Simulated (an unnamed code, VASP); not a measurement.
# Cross-check of LaCoO3 between VASP and the unnamed code, part 2 of 2

Aim: how closely do two programs agree when they are given the same cell, functional and k mesh? The cell is taken from a series of runs on this material, whose earlier steps may have relaxed, scaled, displaced or heated it; both programs get it as it stands.

VASP 6.6.1 and the unnamed code.

So far: The starting structure; VASP: relaxation of cell and atoms, PBEsol.

**3. The unnamed code: relaxation of cell and atoms, PBEsol**

Level of this step: the unnamed code beside VASP: Kohn-Sham DFT, plane waves, PBEsol (unnamed code).

The unnamed code runs on its PAW soft_1 files.

The same cell, functional, mesh and smearing now go to the unnamed code, which takes its cutoff from its data sets.

input.yaml

```yaml
crystal:
  lattice:
    - [2.7011824764, 1.5595284299, 4.2720562167]
    - [-2.7011824764, 1.5595284299, 4.2720562167]
    - [0.0, -3.1190568598, 4.2720562167]
  atoms:
    - { symbol: La, position: [0.25, 0.25, 0.25] }
    - { symbol: La, position: [0.75, 0.75, 0.75] }
    - { symbol: Co, position: [0.5, 0.5, 0.5] }
    - { symbol: Co, position: [0.0, 0.0, 0.0] }
    - { symbol: O, position: [0.8087463532, 0.25, 0.6912536468] }
    - { symbol: O, position: [0.1912536468, 0.75, 0.3087463532] }
    - { symbol: O, position: [0.25, 0.6912536468, 0.8087463532] }
    - { symbol: O, position: [0.75, 0.3087463532, 0.1912536468] }
    - { symbol: O, position: [0.6912536468, 0.8087463532, 0.25] }
    - { symbol: O, position: [0.3087463532, 0.1912536468, 0.75] }
kpoints:
  mp_grid: { grid: [9, 9, 9] }
hamiltonian:
  xc: pbesol
  pseudopotentials: { kind: paw, paw: { folder: soft_1 }, xc_functional: pbe }
scf:
  occupations: { method: methfessel_paxton, width: 0.2 }
output:
  forces: true
  stress: true
  eigenvalues: true
relax:
  adjacent_minimum: "off"
  f_tol: 0.001
  max_steps: 60
  cell: { stress_tol: 0.01 }
```

Started as:

```console
$ dft run input.yaml --threads 4 --pin off --max-ram 10240MiB --backend cpu --events-out ev --progress --plain --runs-dir out
```

Numbers of over 12 decimals in the logs are rounded to 6 here.

Log:

```text
Engine: dft, x86_64-unknown-linux-gnu
Pseudopotentials: kind: paw
Pseudopotential: La, paw, valence charge 11, recommended cutoff 420 eV (normal), soft_1/La.paw
Pseudopotential: Co, paw, valence charge 17, recommended cutoff 420 eV (normal), soft_1/Co.paw
Pseudopotential: O, paw, valence charge 6, recommended cutoff 420 eV (normal), soft_1/O.paw
Functional definition: PBEsol
  exchange = pbesol_x
  correlation = pbesol_c
Crystal: 10 atoms, lattice volume = 107.978 Å³
Basis set: ecut = 420 eV, 2085 PW (Γ), exchange–correlation on 72×72×72 points (8 copies of the dense FFT grid, shifted against one another)
Bands: 56, of which v1, the nominal top of the filled ones, is band 46 counted from 1 (45 counted from 0)
Symmetry: 12 space group operations
Space group: R-3c (ITA 167), of the structure as read, at distance tolerance 4.8e-5 Å
k-points: 85 of 729
Non-local potential: La, projectors of the file, l = 0: 3, l = 1: 2, l = 2: 2, l = 3: 3
Non-local potential: Co, projectors of the file, l = 0: 3, l = 1: 2, l = 2: 3, l = 3: 1
Non-local potential: O, projectors of the file, l = 0: 2, l = 1: 2, l = 2: 1
PAW form: soft (Blöchl's): semilocal exchange-correlation on the pseudo side does not see the compensation charge
PAW frozen core: La, regenerated for the run's functional, and the local potential with it (the file was generated under x = pbe(κ = 0.804, μ = 0.219515), c = pbe(β = 0.066725))
PAW frozen core: Co, regenerated for the run's functional, and the local potential with it (the file was generated under x = pbe(κ = 0.804, μ = 0.219515), c = pbe(β = 0.066725))
PAW frozen core: O, regenerated for the run's functional, and the local potential with it (the file was generated under x = pbe(κ = 0.804, μ = 0.219515), c = pbe(β = 0.066725))
PAW one-centre angular grid: La, 590 points (default); XC on 64 Gauss nodes
PAW one-centre angular grid: Co, 590 points (default); XC on 64 Gauss nodes
PAW one-centre angular grid: O, 110 points (default); XC on 64 Gauss nodes
Initial density: superposition of atomic densities (chi_scale 0.1, normalization cell, long waves kept (reshape's long-wave potential 0.00 eV rms))
Initial wavefunctions: pseudopotential atomic-orbital guess
Functional: x = pbesol(κ = 0.804, μ = 0.123457), c = pbesol(β = 0.046)
SCF iter   1: F=—  HF=-25885.271645 eV  |F-HF|=—  |Δ(HF+E_count)|=         —  Δρ=1.94e-1  dr2=3.04e1  ethr=3.10e-3  ⟨swp⟩=4.0  Hψ=15653  notcnv=0
preconditioner: auto → Kerker (q_TF=auto, 2.656 Å⁻¹)  [metal: Δε(μ)=0.010 eV  Ē_g=9.580 eV  σ=0.200 eV  W_gap=0.04  n_scr=26 (ndim 8)  ℏωp=30.3 eV  f_vac=0.000  D(μ)=4.05/eV (n_scr^D=26)]
SCF iter   2: F=—  HF=-25882.577375 eV  |F-HF|=—  |Δ(HF+E_count)|=    2.69e0  S|Δr|=    0.00e0  Δρ=8.59e-2  dr2=6.12e0  ethr=3.10e-3  ⟨swp⟩=3.4  Hψ=8656  notcnv=0  defer=201
SCF iter   3: F=—  HF=-25881.867768 eV  |F-HF|=—  |Δ(HF+E_count)|=   7.10e-1  S|Δr|=    0.00e0  Δρ=1.79e-2  dr2=3.67e-1  ethr=3.10e-3  ⟨swp⟩=3.8  Hψ=7062  notcnv=0  defer=201
SCF iter   4: F=—  HF=-25881.826448 eV  |F-HF|=—  |Δ(HF+E_count)|=   4.13e-2  S|Δr|=    0.00e0  Δρ=4.17e-3  dr2=2.01e-2  ethr=3.99e-4  ⟨swp⟩=2.5  Hψ=6494  notcnv=0  defer=203
SCF iter   5: F=—  HF=-25881.827747 eV  |F-HF|=—  |Δ(HF+E_count)|=   1.30e-3  S|Δr|=    0.00e0  Δρ=3.06e-3  dr2=2.81e-3  ethr=2.18e-5  ⟨swp⟩=2.9  Hψ=8451  notcnv=0  defer=203
SCF iter   6: F=—  HF=-25881.826134 eV  |F-HF|=—  |Δ(HF+E_count)|=   1.61e-3  S|Δr|=    0.00e0  Δρ=6.72e-4  dr2=2.65e-4  ethr=3.05e-6  ⟨swp⟩=2.0  Hψ=8430  notcnv=0  defer=203
SCF iter   7: F=—  HF=-25881.826155 eV  |F-HF|=—  |Δ(HF+E_count)|=   2.11e-5  S|Δr|=    0.00e0  Δρ=1.98e-4  dr2=5.98e-5  ethr=2.88e-7  ⟨swp⟩=2.0  Hψ=8418  notcnv=0  defer=203
SCF iter   8: F=—  HF=-25881.826161 eV  |F-HF|=—  |Δ(HF+E_count)|=   5.85e-6  S|Δr|=    0.00e0  Δρ=6.94e-5  dr2=3.79e-6  ethr=6.50e-8  ⟨swp⟩=2.0  Hψ=6625  notcnv=0  defer=239
SCF iter   9: F=—  HF=-25881.826161 eV  |F-HF|=—  |Δ(HF+E_count)|=   4.82e-7  S|Δr|=    0.00e0  Δρ=3.61e-5  dr2=1.23e-6  ethr=4.12e-9  ⟨swp⟩=2.0  Hψ=8330  notcnv=0  defer=239
SCF iter  10: F=-25881.826160 eV  HF=-25881.826160 eV  |F-HF|=3.95e-8  |Δ(HF+E_count)|=   3.01e-7  S|Δr|=    0.00e0  Δρ=1.04e-5  dr2=7.54e-8  ethr=1.09e-10  ⟨swp⟩=13.2  Hψ=27916  notcnv=0
SCF 1 converged in 10 iterations: F = -25881.826160 eV  dr2 = 7.54e-8
  greatest PAW one-centre occupation: 1.000 electrons in one spin orbital (limit 2), on the Co atom at site 3 (counted from 0), in its partial waves of l = 1
relax step   1: F+E_penalty+E_count = -25881.82616045 eV  Δ(F+E_penalty+E_count) = +0.000e0 eV  max|allowed force component| = 2.659e-4 eV/Å  Δτ_max = 0.0000 Å  P = -0.003 GPa  Ω = 107.978 Å³  (10 SCF iters, dr2 threshold 1.00e-7 eV, accepted)
[...]
relax step   2: F+E_penalty+E_count = -25881.82617005 eV  Δ(F+E_penalty+E_count) = -9.599e-6 eV  max|allowed force component| = 2.055e-4 eV/Å  Δτ_max = 0.0001 Å  P = +0.002 GPa  Ω = 107.975 Å³  energy of the carried Pulay correction = +9.264e-6 eV  (5 SCF iters, dr2 threshold 3.81e-10 eV, accepted)
[...]
relax step   3: F+E_penalty+E_count = -25881.82616937 eV  Δ(F+E_penalty+E_count) = +6.746e-7 eV  max|allowed force component| = 2.085e-4 eV/Å  Δτ_max = 0.0000 Å  P = +0.002 GPa  Ω = 107.975 Å³  stress off target by 3.91e-3 GPa  SCF on the basis re-selected at this cell (its energy is not comparable with the rows above)  (5 SCF iters)
basis re-selected at this cell: Δ(F+E_penalty+E_count) = +6.746e-7 eV, ΔP = -0.000 GPa vs the last step (what re-selecting the basis moved, of the pressure what is left beyond the Pulay correction that the steps carried, after the strain that the cell walked since its last selection, with what the two solves' SCF thresholds leave and, on support functions, any second-order correction that the steps lacked; it is no m [...]
SCF converged after 5 iterations
Stability not checked: this state was not tested for a lower state beside it, because cold or Methfessel-Paxton smearing, or corrected tetrahedra, fill the levels in a way that the test cannot read (fill_not_monotonic; see scf.lower_state_search)
Free energy (F): -25881.826169 eV
Harris-Foulkes:  -25881.826169 eV  (|F-HF|=0.00e0)
Internal energy: -25881.862068 eV  (E = F + TS)
E sigma→0 (E₀):  -25881.835144 eV
Entropy (-TS):   0.035899 eV (3.590 meV/atom)
Fermi energy:    14.112539 eV
--- Per-component energies (eV) ---
  E_band       = -464.731358
  E_kinetic    = 1970.753256
  E_local      = -9317.833431  (includes V_loc(G=0)·N_el)
  E_nonlocal   = 1365.165013
  E_hartree    = 4049.972300
  E_xc         = -895.691619
  E_vxc        = -1076.638186  (∫ρ·V_xc dr)
  E_paw        = -14672.108466  (= ΣΔE_a)
  E_vpaw       = -1506.127117  (= ΣTr[D̂ρ^β])
  E_aug_tail   = 0.004579  (compensation charges beyond the density's cutoff)
  E_ewald      = -8383.050338
  E_core_change = 0.926639  (= ΣΔE_core)
  E_smearing   = 0.035899  (= −TS)
  E_closure    = -0.000000  (closes the sum)
  Σ components = -25881.826169   (vs F -25881.826169, Δ=0.00e0)
--- Forces (eV/Å), atoms counted from 1 ---
  atom   1  La     0.00000000    -0.00000000     0.00000000
  atom   2  La    -0.00000000     0.00000000    -0.00000000
  atom   3  Co     0.00000000     0.00000000    -0.00000000
  atom   4  Co     0.00000000     0.00000000     0.00000000
  atom   5  O      0.00010423     0.00018054    -0.00000000
  atom   6  O     -0.00010423    -0.00018054     0.00000000
  atom   7  O      0.00010423    -0.00018054    -0.00000000
  atom   8  O     -0.00010423     0.00018054     0.00000000
  atom   9  O     -0.00020847    -0.00000000     0.00000000
  atom  10  O      0.00020847     0.00000000    -0.00000000
  max |Σ_I F_I| component: 1.31e-17 eV/Å
--- Stress (GPa, compression-positive) ---
        0.000859       0.000000       0.000000
        0.000000       0.000859      -0.000000
       -0.000000      -0.000000       0.003908
  P = ⅓ Tr σ = 0.0019 GPa (0.019 kbar)
--- Band table (eV; the first three rows and the last of 85) ---
  k-point 0: bands = [... 42 lower, 12.6349, 13.5322, 13.5322, 14.2615, 14.3762, 14.3762, 17.1575, 17.1575, ... 6 higher]
  k-point 1: bands = [... 42 lower, 12.7592, 13.6618, 13.7112, 14.2131, 14.3553, 14.3638, 17.0308, 17.0386, ... 6 higher]
  k-point 2: bands = [... 42 lower, 12.9699, 13.8936, 13.9617, 14.0787, 14.3851, 14.4356, 16.7249, 16.7256, ... 6 higher]
  k-point 84: bands = [... 42 lower, 13.5851, 13.6074, 13.7142, 13.7220, 14.9566, 15.1650, 15.7388, 15.8516, ... 6 higher]
--- Relaxed structure (2 steps of the walk, 2 accepted, 1 SCFs on fresh bases) ---
  F+E_penalty+E_count = -25881.82616937 eV   max|allowed force component| = 2.085e-4 eV/Å   (the final SCF, on the basis selected at the relaxed cell)
  cell:  # Å, volume = 107.9752 Å³
    - [2.701244, 1.559564, 4.271748]
    - [-2.701244, 1.559564, 4.271748]
    - [0, -3.119128, 4.271748]
  atoms:
    - { symbol: La, position: [0.250000, 0.250000, 0.250000] }
    - { symbol: La, position: [0.75, 0.75, 0.75] }
    - { symbol: Co, position: [0.500000, 0.500000, 0.500000] }
    - { symbol: Co, position: [0, 0, 0] }
    - { symbol: O, position: [0.808756, 0.250000, 0.691244] }
    - { symbol: O, position: [0.191244, 0.75, 0.308756] }
    - { symbol: O, position: [0.250000, 0.691244, 0.808756] }
    - { symbol: O, position: [0.75, 0.308756, 0.191244] }
    - { symbol: O, position: [0.691244, 0.808756, 0.25] }
    - { symbol: O, position: [0.308756, 0.191244, 0.75] }
```

Wall time 44 s (4 threads of Intel Xeon Platinum 8259CL at 2.50GHz (Skylake/Cascade Lake), shared host); peak memory 0.85 GiB.

**4. Comparison**

Known differences besides the potentials themselves: the data sets hold 92 valence electrons in the unnamed code (on its PAW soft_1 files) and 76 in VASP; the cutoff is 420 eV in the unnamed code and 600 eV in VASP; the unnamed code makes its cores anew for this functional, VASP keeps those of its PBE data sets; the unnamed code adds a Pulay correction to the stress that steers its cell, VASP none. Total energies have different zeros and are not compared.

Compared:

```csv
quantity,unnamed code,VASP,difference
volume (Å³),107.98,107.80,+0.16 %
"edge a after relaxation, in the typed setting (Å)",5.289,5.286,+0.06 %
```

**5. Results**

```json
{
  "difference in volume (relaxation of cell and atoms, PBEsol)": "0.16 %"
}
```

The difference in volume is 0.16 % (relaxation of cell and atoms, PBEsol), within the 1.2 % picked in this series as the mark of a large difference, as far as the stopping tolerances let one tell. The data sets hold unlike numbers of valence electrons (92 in the unnamed code and 76 in VASP), so part of the differences may come from the potentials. VASP runs on this material, other cells and data sets included, that failed, so that no pair exists: relaxation of cell and atoms, PBEsol (timeout). How closely two codes agree says nothing of how well the functional describes the real material.

[Lines on the potential files, build, host, timing and source positions are cut from VASP's logs without a mark.]

[Logs are printed without paths, hosts, clocks, repeated set-up lines and the standing remarks that a program may print on its own settings, such as how far it seeks lower states.]

[Hosts, paths, dates, database ids (printed as entryN), source tags and the programs' standing remarks are cut or masked in the printed files.]

[VASP runs that did not converge can be left out without a line of their own.]
